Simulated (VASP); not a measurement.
# Sr3BiN (Pm-3m) in VASP: notebook

Aim: see how the results for Sr3BiN move with the level of theory and the settings. Levels: r2SCAN, r2SCAN+D3(BJ). Tasks: single point.

Everything below comes from runs of VASP 6.6.1. Logs are shortened: lines on timing, memory, paths and dates and some standing lists are left out, and cuts for length are marked.

**1. The cell of the first run**

It takes space group Pm-3m (No. 221, cubic). Conventional cell: a = 5.225 Å, b = 5.225 Å, c = 5.225 Å, α = 90.00°, β = 90.00°, γ = 90.00°. Within 3.4 Å of Sr (site symmetry 4/mmm) lie 2 N at 2.61 Å. Within 4.9 Å of Bi (site symmetry m-3m) lie 12 Sr at 3.69 Å and 8 N at 4.52 Å. N (site symmetry m-3m) has 6 Sr at 2.61 Å within 3.4 Å.

**2. Single point, r2SCAN**

POSCAR

```
Sr3BiN
1.0
    5.2249080573      0.0000000000      0.0000000000
    0.0000000000      5.2249080573      0.0000000000
    0.0000000000      0.0000000000      5.2249080573
Sr Bi N
3 1 1
Direct
    0.5000000000      0.5000000000      0.0000000000
    0.0000000000      0.5000000000      0.5000000000
    0.5000000000      0.0000000000      0.5000000000
    0.0000000000      0.0000000000      0.0000000000
    0.5000000000      0.5000000000      0.5000000000
```

INCAR.step1

```
SYSTEM = Sr3BiN
ALGO     = Normal         ! electronic algorithm
EDIFF    = 1E-4           ! SCF threshold, eV
ENCUT    = 520            ! plane-wave cutoff, eV
GGA      = PE             ! functional
ISMEAR   = 1              ! smearing method
LASPH    = .TRUE.         ! aspherical terms in the spheres
LCHARG   = .FALSE.        ! write CHGCAR
LREAL    = .FALSE.        ! projectors in reciprocal space
LWAVE    = .TRUE.         ! write WAVECAR
NBANDS   = 33             ! bands
NELM     = 100            ! most SCF steps
PREC     = Accurate       ! precision mode
SIGMA    = 0.0807         ! smearing width, eV
```

INCAR.step2

```
SYSTEM = Sr3BiN
ALGO     = Normal         ! electronic algorithm
EDIFF    = 1E-7           ! SCF threshold, eV
ENCUT    = 520            ! plane-wave cutoff, eV
ISIF     = 2              ! what is computed and relaxed
ISMEAR   = 1              ! smearing method
ISTART   = 1            
LASPH    = .TRUE.         ! aspherical terms in the spheres
LCHARG   = .FALSE.        ! write CHGCAR
LMIXTAU  = .TRUE.       
LREAL    = .FALSE.        ! projectors in reciprocal space
LWAVE    = .FALSE.        ! write WAVECAR
METAGGA  = R2SCAN         ! meta-GGA
NBANDS   = 33             ! bands
NELM     = 100            ! most SCF steps
PREC     = Accurate       ! precision mode
SIGMA    = 0.0807         ! smearing width, eV
```

KPOINTS

```
k-points
0
G
  4 4 4
  0 0 0
```

Potentials or basis: VASP PAW PBE potentials, release 64 (Sr_sv, Bi_d, N).

Started as:

```console
cat potpaw_PBE.64/Sr_sv/POTCAR potpaw_PBE.64/Bi_d/POTCAR potpaw_PBE.64/N/POTCAR > POTCAR
cp INCAR.step1 INCAR
mpirun -np 1 vasp_std > vasp.out
cp INCAR.step2 INCAR
mpirun -np 1 vasp_std > vasp.out
```

OUTCAR:

```text
SYSTEM = Sr3BiN
   EDIFF = 1E-7
   ENCUT = 520
   ISIF = 2
   ISMEAR = 1
   ISTART = 1
   LASPH = .TRUE.
   LREAL = .FALSE.
   METAGGA = R2SCAN
   NELM = 100
   PREC = Accurate

 ion  position               nearest neighbor table
   1  0.500  0.500  0.000-   5 2.61   5 2.61   4 3.69   2 3.69   2 3.69   3 3.69   3 3.69   3 3.69
                             4 3.69   3 3.69   2 3.69   4 3.69   2 3.69   4 3.69
   2  0.000  0.500  0.500-   5 2.61   5 2.61   4 3.69   1 3.69   1 3.69   4 3.69   3 3.69   4 3.69
                             4 3.69   1 3.69   3 3.69   3 3.69   1 3.69   3 3.69
   3  0.500  0.000  0.500-   5 2.61   5 2.61   4 3.69   1 3.69   1 3.69   4 3.69   1 3.69   2 3.69
                             2 3.69   1 3.69   2 3.69   4 3.69   4 3.69   2 3.69
   4  0.000  0.000  0.000-   1 3.69   2 3.69   3 3.69   2 3.69   3 3.69   1 3.69   2 3.69   2 3.69
                             1 3.69   3 3.69   3 3.69   1 3.69
   5  0.500  0.500  0.500-   1 2.61   2 2.61   3 2.61   1 2.61   3 2.61   2 2.61

  LATTYP: Found a simple cubic cell.
 ALAT       =     5.2249080573

  Lattice vectors:

 A1 = (   5.2249080573,   0.0000000000,   0.0000000000)
 A2 = (   0.0000000000,   5.2249080573,   0.0000000000)
 A3 = (   0.0000000000,   0.0000000000,   5.2249080573)

Analysis of symmetry for initial positions (statically):
=====================================================================
 Subroutine PRICEL returns:
 Original cell was already a primitive cell.

 Routine SETGRP: Setting up the symmetry group for a
 simple cubic supercell.

 Subroutine GETGRP returns: Found 48 space group operations
 (whereof 48 operations were pure point group operations)
 out of a pool of 48 trial point group operations.

The static configuration has the point symmetry O_h .

Analysis of symmetry for dynamics (positions and initial velocities):
=====================================================================
 Subroutine PRICEL returns:
 Original cell was already a primitive cell.

 Routine SETGRP: Setting up the symmetry group for a
 simple cubic supercell.

 Subroutine GETGRP returns: Found 48 space group operations
 (whereof 48 operations were pure point group operations)
 out of a pool of 48 trial point group operations.

The dynamic configuration has the point symmetry O_h .

 Subroutine INISYM returns: Found 48 space group operations
 (whereof 48 operations are pure point group operations),
 and found     1 'primitive' translations

----------------------------------------------------------------------------------------

                                     Primitive cell

  volume of cell :     142.6382

  direct lattice vectors                    reciprocal lattice vectors
     5.224908057  0.000000000  0.000000000     0.191390928  0.000000000  0.000000000
     0.000000000  5.224908057  0.000000000     0.000000000  0.191390928  0.000000000
     0.000000000  0.000000000  5.224908057     0.000000000  0.000000000  0.191390928

  length of vectors
     5.224908057  5.224908057  5.224908057     0.191390928  0.191390928  0.191390928

  position of ions in fractional coordinates (direct lattice)
     0.500000000  0.500000000  0.000000000
     0.000000000  0.500000000  0.500000000
     0.500000000  0.000000000  0.500000000
     0.000000000  0.000000000  0.000000000
     0.500000000  0.500000000  0.500000000

  ion indices of the primitive-cell ions
   primitive index   ion index
                 1           1
                 2           2
                 3           3
                 4           4
                 5           5

----------------------------------------------------------------------------------------

 KPOINTS: k-points

Automatic generation of k-mesh.
 Grid dimensions read from file:
 generate k-points for:    4    4    4

 Generating k-lattice:

  Cartesian coordinates                     Fractional coordinates (reciprocal lattice)
     0.047847732  0.000000000  0.000000000     0.250000000  0.000000000  0.000000000
     0.000000000  0.047847732  0.000000000     0.000000000  0.250000000  0.000000000
     0.000000000  0.000000000  0.047847732     0.000000000  0.000000000  0.250000000

  Length of vectors
     0.047847732  0.047847732  0.047847732

  Shift w.r.t. Gamma in fractional coordinates (k-lattice)
     0.000000000  0.000000000  0.000000000

 Subroutine IBZKPT returns following result:
 ===========================================

 Found     10 irreducible k-points:

 Following reciprocal coordinates:
            Coordinates               Weight
  0.000000  0.000000  0.000000      1.000000
  0.250000  0.000000  0.000000      6.000000
  0.500000  0.000000  0.000000      3.000000
  0.250000  0.250000  0.000000     12.000000
  0.500000  0.250000  0.000000     12.000000
  0.500000  0.500000  0.000000      3.000000
  0.250000  0.250000  0.250000      8.000000
  0.500000  0.250000  0.250000     12.000000
  0.500000  0.500000  0.250000      6.000000
  0.500000  0.500000  0.500000      1.000000
   k-points           NKPTS =     10   k-points in BZ     NKDIM =     10   number of bands    NBANDS=     33
   number of dos      NEDOS =    301   number of ions     NIONS =      5
   total plane-waves  NPLWV =  64000
   dimension x,y,z NGX =    40 NGY =   40 NGZ =   40
   dimension x,y,z NGXF=    80 NGYF=   80 NGZF=   80
   ions per type =               3   1   1
   NGX,Y,Z   is equivalent  to a cutoff of  12.73, 12.73, 12.73 a.u.
   NGXF,Y,Z  is equivalent  to a cutoff of  25.45, 25.45, 25.45 a.u.
 SYSTEM =  Sr3BiN
   PREC   = accura    normal or accurate (medium, high low for compatibility)
   ISTART =      1    job   : 0-new  1-cont  2-samecut
   ICHARG =      0    charge: 1-file 2-atom 10-const
   ISPIN  =      1    spin polarized calculation?
   LNONCOLLINEAR =      F non collinear calculations
   LSORBIT =      F    spin-orbit coupling
   LASPH  =      T    aspherical Exc in radial PAW
   ENCUT  =  520.0 eV  38.22 Ry    6.18 a.u.   9.71  9.71  9.71*2*pi/ulx,y,z
   NELM   =    100;   NELMIN=  2; NELMDL=  0     # of ELM steps
   EDIFF  = 0.1E-06   stopping-criterion for ELM
   LREAL  =      F    real-space projection
   EDIFFG = 0.1E-05   stopping-criterion for IOM
   NSW    =      0    number of steps for IOM
   IBRION =     -1    ionic relax: 0-MD 1-quasi-New 2-CG
   NFREE  =      0    steps in history (QN), initial steepest desc. (CG)
   ISIF   =      2    stress and relaxation
   ISYM   =      2    0-nonsym 1-usesym 2-fastsym
   POTIM  = 0.5000    time-step for ionic-motion
   TEBEG  =    0.0;   TEEND  =   0.0 temperature during run
   PSTRESS=    0.0 pullay stress
   NELECT =      50.0000    total number of electrons
   NUPDOWN=      -1.0000    fix difference up-down
   EMIN   =  10.00;   EMAX   =-10.00  energy-range for DOS
   EFERMI =   0.00;   METHOD = LEGACY
   ISMEAR =     1;   SIGMA  =   0.08  broadening in eV -4-tet -1-fermi 0-gaus
   EFERMI_NEDOS =   21; number of points for ismear=-14 and -15
   IALGO  =     38    algorithm
   IMIX   =      4    mixing-type and parameters
     AMIX     =   0.40;   BMIX     =  1.00
     AMIX_MAG =   1.60;   BMIX_MAG =  1.00
  volume/ion in A,a.u.               =      28.53       192.51
  Fermi-wavevector in a.u.,A,eV,Ry     =   1.154302  2.181315 18.128586  1.332414
  Thomas-Fermi vector in A             =   2.290940
   LORBIT       =      0    0 simple, 1 ext, 2 COOP (PROOUT), +10 PAW based schemes
   METAGGA = R2SCAN    functional components
   LHFCALC =     F    Hartree Fock is set to
   AEXX    =    0.0000 exact exchange contribution
   IVDW    =     0    specifies the selected vdW correction
   LEPSILON=     F    determine dielectric tensor
   LRPA    =     F    only Hartree local field effects (RPA)
 non-spin polarized calculation
 Methfessel and Paxton  Order N= 1 SIGMA  =   0.08
  energy-cutoff  :      520.00
  volume of cell :      142.64
 maximum number of plane-waves:      3887
 NGX is ok and might be reduce to    40
   NGX = 19   NGY = 19   NGZ = 19

 number of electron      49.9999991 magnetization

 Free energy of the ion-electron system (eV)
  ---------------------------------------------------
  ext. energy  EPLUGINS =         0.00000000
  ---------------------------------------------------
  free energy    TOTEN  =      -118.31893322 eV

  energy without entropy =     -118.31915254  energy(sigma->0) =     -118.31900633

 E-fermi :   3.8248     XC(G=0):  -9.6936

 val. band max:        3.7568856280   @ k =   0.0000   0.0000   0.0000
 cond. band min:       4.3271236208   @ k =   0.0000   0.0000   0.0000
 fundamental gap:      0.5702379928
 Fermi energy:         3.8248255222

 k-point     1 :       0.0000    0.0000    0.0000
  band No.  band energies     occupation
      1     -32.7538      2.00000
      2     -32.6563      2.00000
      3     -32.6563      2.00000
      4     -18.5546      2.00000
      5     -18.5546      2.00000
      6     -18.5546      2.00000
[... 25 lines left out ...]
     32       8.6431      0.00000
     33       8.6431      0.00000

 k-point     2 :       0.2500    0.0000    0.0000
  band No.  band energies     occupation
      1     -32.7412      2.00000
      2     -32.6685      2.00000
      3     -32.6562      2.00000
      4     -18.5560      2.00000
      5     -18.5560      2.00000
      6     -18.5546      2.00000
[... 25 lines left out ...]
     32       7.9945      0.00000
     33       9.0140      0.00000
[... 250 lines left out ...]
     32       7.9232      0.00000
     33       8.3682      0.00000

 k-point    10 :       0.5000    0.5000    0.5000
  band No.  band energies     occupation
      1     -32.6876      2.00000
      2     -32.6876      2.00000
      3     -32.6876      2.00000
      4     -18.5549      2.00000
      5     -18.5549      2.00000
      6     -18.5549      2.00000
[... 25 lines left out ...]
     32       7.5862      0.00000
     33       9.1421      0.00000

------------------------ aborting loop because EDIFF is reached ----------------------------------------

  FORCE on cell =-STRESS in cart. coord.  units (eV):
  Direction    XX          YY          ZZ          XY          YZ          ZX
  --------------------------------------------------------------------------------------
  -------------------------------------------------------------------------------------
  Total        0.1405091      0.1405091      0.1405091      0.0000000      0.0000000      0.0000000
  in kB        1.5782618      1.5782618      1.5782618      0.0000000      0.0000000      0.0000000
  external PRESSURE =       1.5782618 kB  Pullay stress =       0.0000000 kB

 VOLUME and BASIS-vectors are now :
 -----------------------------------------------------------------------------
  energy-cutoff  :      520.00
  volume of cell :      142.64
      direct lattice vectors                 reciprocal lattice vectors
     5.224908057  0.000000000  0.000000000     0.191390928  0.000000000  0.000000000
     0.000000000  5.224908057  0.000000000     0.000000000  0.191390928  0.000000000
     0.000000000  0.000000000  5.224908057     0.000000000  0.000000000  0.191390928

 POSITION                                       TOTAL-FORCE (eV/Angst)
 -----------------------------------------------------------------------------------
      2.61245      2.61245      0.00000         0.000000      0.000000      0.000000
      0.00000      2.61245      2.61245         0.000000      0.000000      0.000000
      2.61245      0.00000      2.61245         0.000000      0.000000      0.000000
      0.00000      0.00000      0.00000         0.000000      0.000000      0.000000
      2.61245      2.61245      2.61245         0.000000      0.000000      0.000000
 -----------------------------------------------------------------------------------
    total drift:                                0.000000      0.000000     -0.000000

  FREE ENERGIE OF THE ION-ELECTRON SYSTEM (eV)
  ---------------------------------------------------
  free  energy   TOTEN  =      -118.3189332176 eV

  energy  without entropy=     -118.3191525415  energy(sigma->0) =     -118.31900633
```

Run time: 82 s. Hardware: 1 thread of Intel Xeon 6975P-C (Granite Rapids), shared host; peak memory 0.27 GiB.

Results:

```
Free energy            : -118.3189 eV
Pressure               : 0.2 GPa
Band gap on the k mesh : 0.57 eV, direct
```

Caveat: the PAW data sets were made with another functional, which shifts forces and pressure a little; spin-orbit coupling is left out, which moves the levels of the heavy elements. A k mesh can miss the band edges.

**3. Single point, r2SCAN+D3(BJ)**

POSCAR is that of step 2.

INCAR.step1

```
SYSTEM = Sr3BiN
ALGO = Normal ; EDIFF = 1E-4
ENCUT = 520 ; GGA = PE
ISMEAR = 0 ; LASPH = .TRUE.
LCHARG = .FALSE. ; LREAL = .FALSE.
LWAVE = .TRUE. ; NBANDS = 33
NELM = 100 ; PREC = Accurate
SIGMA = 0.01
```

INCAR.step2

```
SYSTEM = Sr3BiN
ALGO = Normal ; EDIFF = 1E-6
ENCUT = 520 ; ISIF = 2
ISMEAR = 0 ; ISTART = 1
IVDW = 12 ; LASPH = .TRUE.
LCHARG = .TRUE. ; LELF = .TRUE.
LMIXTAU = .TRUE. ; LREAL = .FALSE.
LVHAR = .TRUE. ; LWAVE = .FALSE.
METAGGA = R2SCAN ; NBANDS = 33
NELM = 100 ; PREC = Accurate
SIGMA = 0.01 ; VDW_A1 = 0.49484001
VDW_A2 = 5.73083694 ; VDW_S6 = 1.0
VDW_S8 = 0.78981345
```

KPOINTS is that of step 2.

Potentials or basis: VASP PAW PBE potentials, release 64 (Sr_sv, Bi_d, N).

Started as:

```console
cat potpaw_PBE.64/Sr_sv/POTCAR potpaw_PBE.64/Bi_d/POTCAR potpaw_PBE.64/N/POTCAR > POTCAR
cp INCAR.step1 INCAR
mpirun -np 1 vasp_std > vasp.out
cp INCAR.step2 INCAR
mpirun -np 1 vasp_std > vasp.out
```

Run time: 75 s. Hardware: 1 thread of Intel Xeon 6975P-C (Granite Rapids), shared host; peak memory 0.28 GiB.

The run converged. Its results:

```
Free energy                : -119.0516 eV
Pressure                   : -0.7 GPa
Band gap on the k mesh     : 0.57 eV, direct
Dispersion energy per atom : -0.147 eV
```

Levels at points of the mesh, in eV from the valence-band top:
```
           k point  band 21  band 22  band 23  band 24  band 25  band 26  band 27  band 28  band 29  band 30
(0.00, 0.00, 0.00)    -1.02    -1.02     0.00     0.00     0.00     0.57     0.57     0.98     1.68     1.68
(0.50, 0.00, 0.00)    -1.74    -1.33    -1.33    -0.62    -0.62     1.76     2.13     2.29     3.22     3.53
(0.50, 0.50, 0.00)    -2.78    -1.60    -1.51    -1.51    -0.89     2.56     3.26     3.26     3.32     3.32
(0.50, 0.50, 0.50)    -2.33    -2.33    -1.70    -1.70    -1.70     2.25     2.25     2.25     3.31     3.83
```

Caveat: the PAW data sets were made with another functional, which shifts forces and pressure a little; spin-orbit coupling is left out, which moves the levels of the heavy elements. r2SCAN opens gaps a little over a GGA but as a rule still falls short of measured ones.
